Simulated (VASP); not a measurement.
Something may be wrong with this VASP 6.6.1 calculation of YSi2.

run.py

```python
from ase.calculators.vasp import Vasp
from ase.dft.bandgap import bandgap
from ase.spacegroup import crystal

atoms = crystal(
    ['Y', 'Si'],
    basis=[[0.0, 0.0, 0.0], [0.6666666667, 0.3333333333, 0.5]],
    spacegroup=191,
    setting=1,
    cellpar=[3.85, 3.85, 4.14, 90.0, 90.0, 120.0],
    primitive_cell=True,
)
calc = Vasp(
    directory='calc',
    xc='optb86b-vdw',
    pp='PBE',
    setups='recommended',
    prec='Accurate',
    encut=520,
    ediff=1e-07,
    ismear=1,
    sigma=5.0,
    lreal=False,
    lasph=True,
    nelm=90,
    algo='Normal',
    isif=2,
    lwave=False,
    lcharg=False,
    lorbit=11,
    lsorbit=True,
    gga_compat=False,
    lmaxmix=4,
    kpts=[6, 6, 5],
    gamma=True,
    nbands=32,
)
atoms.calc = calc

print('energy (eV):', atoms.get_potential_energy())
print('free energy (eV):', atoms.get_potential_energy(force_consistent=True))
print('forces (eV/A):')
print(atoms.get_forces())
print('stress (eV/A^3, Voigt):', atoms.get_stress())
print('Fermi level (eV):', calc.get_fermi_level())
gap, top, bottom = bandgap(calc)
print('band gap (eV):', gap, 'from (spin, k, band)', top, 'to', bottom)
```

Potentials or basis: VASP PAW PBE potentials, release 64 (Y_sv, Si).

Command:

```sh
$ python run.py
```

Output:

```text
<dir> UserWarning: vdW has been enabled, however no location for the vdw_kernel.bindat file has been specified. Set ASE_VASP_VDW environment variable to copy the vdW kernel.
  warnings.warn(
```

OUTCAR:

```text
ENCUT = 520.000000
   EDIFF = 1.00e-07
[... 262 lines left out ...]

  energy without entropy =      -12.40970468  energy(sigma->0) =      -13.42009121

Total vdW correction in eV:      2.2741444
```

Q: How did it end, and where is the flaw?

A: The run was cut off at its time limit. The input holds a flaw that was put in on purpose: smearing far too wide (ISMEAR = 1; SIGMA = 5).

Cost: the optB86b-vdW single point with spin-orbit coupling behind this (3 atoms in its input) was stopped at its time limit after 5 min of wall time on one MPI rank of Intel Xeon 6975P-C (Granite Rapids). The host was shared, so the time is rough.
